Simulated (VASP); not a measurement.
All values below come from SCAN meta-GGA, VASP's PBE PAW potentials (set 64) (plane waves; VASP 6.6.1). For the first row: Run with 520 eV cut-off, 13×13×9 Γ-centred mesh, first-order Methfessel-Paxton smearing of 0.10 eV, potentials Ti_sv Al.

```tsv
system	energy (eV/atom)
TiAl (L1_0)	-12.3325
Ti (hcp)	-16.0390
Al (fcc)	-7.7491
```

The references are the elements' solids at the same level; no temperature or zero-point terms are added.

Problem. What is the formation energy per atom of TiAl?

Solution. The references average (1×(-16.0390) + 1×(-7.7491))/2 = -11.8941 eV, so the formation energy is -12.3325 − (-11.8941) = -0.438 eV/atom. Measured: -0.380 eV/atom (as given by Rajendra R. Zope et al., Physical review. B, Condensed matter (2003), arXiv:cond-mat/0306298).
